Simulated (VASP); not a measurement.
# ZrTiN2 (P4/mmm) in VASP: further runs

The runs below take ZrTiN2 through single point, with r2SCAN.

Program: VASP 6.6.1. These are calculated values, not measurements. Logs are shortened: lines on timing, memory, paths and dates and some standing lists are left out, and cuts for length are marked.

### Step 1. The crystal as given

The structure is tetragonal, space group P4/mmm (No. 123). Conventional cell: a = 3.027 Å, b = 3.027 Å, c = 4.274 Å, α = 90.00°, β = 90.00°, γ = 90.00°. Around Zr (site symmetry 4/mmm) lie 6 N at 2.14 Å. Ti (site symmetry 4/mmm) has 6 N at 2.14 Å as nearest neighbours. N (site symmetry 4/mmm) is surrounded by 2 Zr at 2.14 Å and 4 Ti at 2.14 Å. N (site symmetry 4/mmm) is surrounded by 2 Ti at 2.14 Å and 4 Zr at 2.14 Å.

The cell comes from a database or a generator and needn't be the stable form of this composition.

### Step 2. Single point, r2SCAN

Input file POSCAR:

```
ZrTiN2
1.0
    3.0269727867      0.0000000000      0.0000000000
    0.0000000000      3.0269727867      0.0000000000
    0.0000000000      0.0000000000      4.2736235708
Zr Ti N
1 1 2
Direct
    0.0000000000      0.0000000000      0.0000000000
    0.5000000000      0.5000000000      0.5000000000
    0.0000000000      0.0000000000      0.5000000000
    0.5000000000      0.5000000000      0.0000000000
```

Input file INCAR.step1:

```
  PREC = Accurate
  ENCUT = 520
  ISMEAR = -1
  SIGMA = 0.1
  LREAL = False
  LASPH = True
  NELM = 60
  NBANDS = 25
  GGA = PE
  ALGO = Normal
  EDIFF = 1E-4
  LWAVE = True
  LCHARG = False
```

Input file INCAR.step2:

```
  PREC = Accurate
  ENCUT = 520
  EDIFF = 1E-7
  ISMEAR = -1
  SIGMA = 0.1
  LREAL = False
  LASPH = True
  NELM = 60
  ALGO = Normal
  ISIF = 2
  LWAVE = False
  LCHARG = False
  METAGGA = R2SCAN
  LMIXTAU = True
  NBANDS = 25
  ISTART = 1
```

Input file KPOINTS:

```
regular mesh
0
Gamma
  7 7 5
```

Potentials or basis: VASP PAW PBE potentials, release 64 (Zr_sv, Ti_sv, N).

The run is started by

```
> cat potpaw_PBE.64/Zr_sv/POTCAR potpaw_PBE.64/Ti_sv/POTCAR potpaw_PBE.64/N/POTCAR > POTCAR
> cp INCAR.step1 INCAR
> mpirun -np 1 vasp_std > vasp.out
> cp INCAR.step2 INCAR
> mpirun -np 1 vasp_std > vasp.out
```

OUTCAR:

```text
PREC = Accurate
   ENCUT = 520
   EDIFF = 1E-7
   ISMEAR = -1
   LREAL = False
   LASPH = True
   NELM = 60
   ISIF = 2
   METAGGA = R2SCAN
   ISTART = 1

 ion  position               nearest neighbor table
   1  0.000  0.000  0.000-   3 2.14   3 2.14   4 2.14   4 2.14   4 2.14   4 2.14   2 3.02   2 3.02
                             2 3.02   2 3.02   2 3.02   2 3.02   2 3.02   2 3.02
   2  0.500  0.500  0.500-   4 2.14   4 2.14   3 2.14   3 2.14   3 2.14   3 2.14   1 3.02   1 3.02
                             1 3.02   1 3.02   1 3.02   1 3.02   1 3.02   1 3.02
   3  0.000  0.000  0.500-   1 2.14   1 2.14   2 2.14   2 2.14   2 2.14   2 2.14
   4  0.500  0.500  0.000-   2 2.14   2 2.14   1 2.14   1 2.14   1 2.14   1 2.14

  LATTYP: Found a simple tetragonal cell.
 ALAT       =     3.0269727867
 C/A-ratio  =     1.4118473709

  Lattice vectors:

 A1 = (   3.0269727867,   0.0000000000,   0.0000000000)
 A2 = (   0.0000000000,   3.0269727867,   0.0000000000)
 A3 = (   0.0000000000,   0.0000000000,   4.2736235708)

Analysis of symmetry for initial positions (statically):
=====================================================================
 Subroutine PRICEL returns:
 Original cell was already a primitive cell.

 Routine SETGRP: Setting up the symmetry group for a
 simple tetragonal supercell.

 Subroutine GETGRP returns: Found 16 space group operations
 (whereof 16 operations were pure point group operations)
 out of a pool of 16 trial point group operations.

The static configuration has the point symmetry D_4h.

Analysis of symmetry for dynamics (positions and initial velocities):
=====================================================================
 Subroutine PRICEL returns:
 Original cell was already a primitive cell.

 Routine SETGRP: Setting up the symmetry group for a
 simple tetragonal supercell.

 Subroutine GETGRP returns: Found 16 space group operations
 (whereof 16 operations were pure point group operations)
 out of a pool of 16 trial point group operations.

The dynamic configuration has the point symmetry D_4h.

 Subroutine INISYM returns: Found 16 space group operations
 (whereof 16 operations are pure point group operations),
 and found     1 'primitive' translations

----------------------------------------------------------------------------------------

                                     Primitive cell

  volume of cell :      39.1574

  direct lattice vectors                    reciprocal lattice vectors
     3.026972787  0.000000000  0.000000000     0.330363063  0.000000000  0.000000000
     0.000000000  3.026972787  0.000000000     0.000000000  0.330363063  0.000000000
     0.000000000  0.000000000  4.273623571     0.000000000  0.000000000  0.233993468

  length of vectors
     3.026972787  3.026972787  4.273623571     0.330363063  0.330363063  0.233993468

  position of ions in fractional coordinates (direct lattice)
     0.000000000  0.000000000  0.000000000
     0.500000000  0.500000000  0.500000000
     0.000000000  0.000000000  0.500000000
     0.500000000  0.500000000  0.000000000

  ion indices of the primitive-cell ions
   primitive index   ion index
                 1           1
                 2           2
                 3           3
                 4           4

----------------------------------------------------------------------------------------

 KPOINTS: regular mesh

Automatic generation of k-mesh.
 Grid dimensions read from file:
 generate k-points for:    7    7    5

 Generating k-lattice:

  Cartesian coordinates                     Fractional coordinates (reciprocal lattice)
     0.047194723  0.000000000  0.000000000     0.142857143  0.000000000  0.000000000
     0.000000000  0.047194723  0.000000000     0.000000000  0.142857143  0.000000000
     0.000000000  0.000000000  0.046798694     0.000000000  0.000000000  0.200000000

  Length of vectors
     0.047194723  0.047194723  0.046798694

  Shift w.r.t. Gamma in fractional coordinates (k-lattice)
     0.000000000  0.000000000  0.000000000

 Subroutine IBZKPT returns following result:
 ===========================================

 Found     30 irreducible k-points:

 Following reciprocal coordinates:
            Coordinates               Weight
  0.000000  0.000000  0.000000      1.000000
  0.142857  0.000000  0.000000      4.000000
  0.285714  0.000000  0.000000      4.000000
  0.428571  0.000000  0.000000      4.000000
  0.142857  0.142857  0.000000      4.000000
  0.285714  0.142857  0.000000      8.000000
[... 16 lines left out ...]
  0.285714  0.000000  0.400000      8.000000
  0.428571  0.000000  0.400000      8.000000
 [... further k-points ...]
   k-points           NKPTS =     30   k-points in BZ     NKDIM =     30   number of bands    NBANDS=     25
   number of dos      NEDOS =    301   number of ions     NIONS =      4
   total plane-waves  NPLWV =  18432
   dimension x,y,z NGX =    24 NGY =   24 NGZ =   32
   dimension x,y,z NGXF=    48 NGYF=   48 NGZF=   64
   ions per type =               1   1   2
   NGX,Y,Z   is equivalent  to a cutoff of  13.18, 13.18, 12.45 a.u.
   NGXF,Y,Z  is equivalent  to a cutoff of  26.36, 26.36, 24.90 a.u.
 SYSTEM =  unknown system
   PREC   = accura    normal or accurate (medium, high low for compatibility)
   ISTART =      1    job   : 0-new  1-cont  2-samecut
   ICHARG =      0    charge: 1-file 2-atom 10-const
   ISPIN  =      1    spin polarized calculation?
   LNONCOLLINEAR =      F non collinear calculations
   LSORBIT =      F    spin-orbit coupling
   LASPH  =      T    aspherical Exc in radial PAW
   ENCUT  =  520.0 eV  38.22 Ry    6.18 a.u.   5.63  5.63  7.95*2*pi/ulx,y,z
   NELM   =     60;   NELMIN=  2; NELMDL=  0     # of ELM steps
   EDIFF  = 0.1E-06   stopping-criterion for ELM
   LREAL  =      F    real-space projection
   EDIFFG = 0.1E-05   stopping-criterion for IOM
   NSW    =      0    number of steps for IOM
   IBRION =     -1    ionic relax: 0-MD 1-quasi-New 2-CG
   NFREE  =      0    steps in history (QN), initial steepest desc. (CG)
   ISIF   =      2    stress and relaxation
   ISYM   =      2    0-nonsym 1-usesym 2-fastsym
   POTIM  = 0.5000    time-step for ionic-motion
   TEBEG  =    0.0;   TEEND  =   0.0 temperature during run
   PSTRESS=    0.0 pullay stress
   NELECT =      34.0000    total number of electrons
   NUPDOWN=      -1.0000    fix difference up-down
   EMIN   =  10.00;   EMAX   =-10.00  energy-range for DOS
   EFERMI =   0.00;   METHOD = LEGACY
   ISMEAR =    -1;   SIGMA  =   0.10  broadening in eV -4-tet -1-fermi 0-gaus
   EFERMI_NEDOS =   21; number of points for ismear=-14 and -15
   IALGO  =     38    algorithm
   IMIX   =      4    mixing-type and parameters
     AMIX     =   0.40;   BMIX     =  1.00
     AMIX_MAG =   1.60;   BMIX_MAG =  1.00
  volume/ion in A,a.u.               =       9.79        66.06
  Fermi-wavevector in a.u.,A,eV,Ry     =   1.561817  2.951405 33.188298  2.439271
  Thomas-Fermi vector in A             =   2.664826
   LORBIT       =      0    0 simple, 1 ext, 2 COOP (PROOUT), +10 PAW based schemes
   METAGGA = R2SCAN    functional components
   LHFCALC =     F    Hartree Fock is set to
   AEXX    =    0.0000 exact exchange contribution
   IVDW    =     0    specifies the selected vdW correction
   LEPSILON=     F    determine dielectric tensor
   LRPA    =     F    only Hartree local field effects (RPA)
 non-spin polarized calculation
  energy-cutoff  :      520.00
  volume of cell :       39.16
 maximum number of plane-waves:      1064
 NGX is ok and might be reduce to    24
   NGX = 11   NGY = 11   NGZ = 15

 number of electron      34.0000001 magnetization

 Free energy of the ion-electron system (eV)
  ---------------------------------------------------
  ext. energy  EPLUGINS =         0.00000000
  ---------------------------------------------------
  free energy    TOTEN  =       -61.06108065 eV

  energy without entropy =      -61.01461456  energy(sigma->0) =      -61.03784760

 E-fermi :  13.2530     XC(G=0): -14.1334

 val. band max:       13.1886960767   @ k =   0.1429   0.1429   0.4000
 cond. band min:      13.2881441180   @ k =   0.2857   0.0000   0.0000
 fundamental gap:      0.0994480413
 Fermi energy:        13.2530305945

 k-point     1 :       0.0000    0.0000    0.0000
  band No.  band energies     occupation
      1     -47.0174      2.00000
      2     -37.5333      2.00000
      3     -22.3285      2.00000
      4     -22.1647      2.00000
      5     -22.1647      2.00000
      6     -15.1938      2.00000
[... 17 lines left out ...]
     24      17.4199      0.00000
     25      17.4199      0.00000

 k-point     2 :       0.1429    0.0000    0.0000
  band No.  band energies     occupation
      1     -47.0116      2.00000
      2     -37.5112      2.00000
      3     -22.3187      2.00000
      4     -22.2287      2.00000
      5     -22.1557      2.00000
      6     -15.1785      2.00000
[... 17 lines left out ...]
     24      17.2342      0.00000
     25      18.3001      0.00000

 k-point     3 :       0.2857    0.0000    0.0000
  band No.  band energies     occupation
      1     -46.9985      2.00000
      2     -37.4611      2.00000
      3     -22.3700      2.00000
      4     -22.2968      2.00000
      5     -22.1352      2.00000
      6     -15.5659      2.00000
[... 552 lines left out ...]
 k-point    23 :       0.2857    0.0000    0.4000
  band No.  band energies     occupation
      1     -46.9978      2.00000
      2     -37.4597      2.00000
      3     -22.3835      2.00000
      4     -22.3206      2.00000
      5     -22.1335      2.00000
      6     -15.5174      2.00000
[... 17 lines left out ...]
     24      18.0578      0.00000
     25      21.0416      0.00000

 k-point    24 :       0.4286    0.0000    0.4000
  band No.  band energies     occupation
      1     -46.9874      2.00000
      2     -37.4175      2.00000
      3     -22.5020      2.00000
      4     -22.3205      2.00000
      5     -22.1176      2.00000
      6     -15.9270      2.00000
[... 17 lines left out ...]
     24      18.9207      0.00000
     25      19.6791      0.00000

 [... further k-points ...]

------------------------ aborting loop because EDIFF is reached ----------------------------------------

  FORCE on cell =-STRESS in cart. coord.  units (eV):
  Direction    XX          YY          ZZ          XY          YZ          ZX
  --------------------------------------------------------------------------------------
  -------------------------------------------------------------------------------------
  Total        9.5542122      9.5542122      9.0884708      0.0000000      0.0000000      0.0000000
  in kB      390.9238492    390.9238492    371.8673938      0.0000000      0.0000000      0.0000000
  external PRESSURE =     384.5716974 kB  Pullay stress =       0.0000000 kB

 VOLUME and BASIS-vectors are now :
 -----------------------------------------------------------------------------
  energy-cutoff  :      520.00
  volume of cell :       39.16
      direct lattice vectors                 reciprocal lattice vectors
     3.026972787  0.000000000  0.000000000     0.330363063  0.000000000  0.000000000
     0.000000000  3.026972787  0.000000000     0.000000000  0.330363063  0.000000000
     0.000000000  0.000000000  4.273623571     0.000000000  0.000000000  0.233993468

 POSITION                                       TOTAL-FORCE (eV/Angst)
 -----------------------------------------------------------------------------------
      0.00000      0.00000      0.00000         0.000000      0.000000      0.000000
      1.51349      1.51349      2.13681         0.000000      0.000000      0.000000
      0.00000      0.00000      2.13681         0.000000      0.000000      0.000000
      1.51349      1.51349      0.00000         0.000000      0.000000      0.000000
 -----------------------------------------------------------------------------------
    total drift:                                0.000000     -0.000000     -0.000000

  FREE ENERGIE OF THE ION-ELECTRON SYSTEM (eV)
  ---------------------------------------------------
  free  energy   TOTEN  =       -61.0610806535 eV

  energy  without entropy=      -61.0146145554  energy(sigma->0) =      -61.03784760
```

It took 47 s on 1 thread of Intel Xeon Platinum 8481C at 2.70GHz (Sapphire Rapids), shared host; peak memory 0.17 GiB.

What came out:

```
Free energy            : -61.0611 eV
Pressure               : 38.5 GPa
Band gap on the k mesh : none (metal or under the smearing width)
```

Stress tensor (GPa, compression positive):
```
39.09  0.00  0.00
 0.00 39.09  0.00
 0.00  0.00 37.19
```

Caveat: the pressure on the cell as given is tens of GPa; the PAW data sets were made with another functional, which shifts forces and pressure a little.

(Part 1 of 3 ends here.)
